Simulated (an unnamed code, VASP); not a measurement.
**SnAs in VASP and in the unnamed code**

```
Sn As
1.0
     0.00000    2.87687    2.87687
     2.87687    0.00000    2.87687
     2.87687    2.87687    0.00000
Sn As
1 1
Direct
  0.50000 0.50000 0.50000
  0.00000 0.00000 0.00000
```

Alike in both runs: task single point; functional PBE; k mesh 11 × 11 × 11; occupations fermi-dirac, width 0.03 eV; no spin polarisation.

```csv
,VASP,unnamed code
version,VASP 6.6.1,unnamed code
potentials or method,"VASP PAW PBE potentials, release 64 (Sn_d, As), cutoff 520 eV","all-electron LAPW, scalar-relativistic"
```

|  | VASP | unnamed code | unnamed code less VASP |
| --- | --- | --- | --- |
| pressure (GPa) | 1.8 | 1.8 | -0.06 |

The unnamed code ran all-electron here, so the differences hold the error of VASP's frozen core and of both bases.
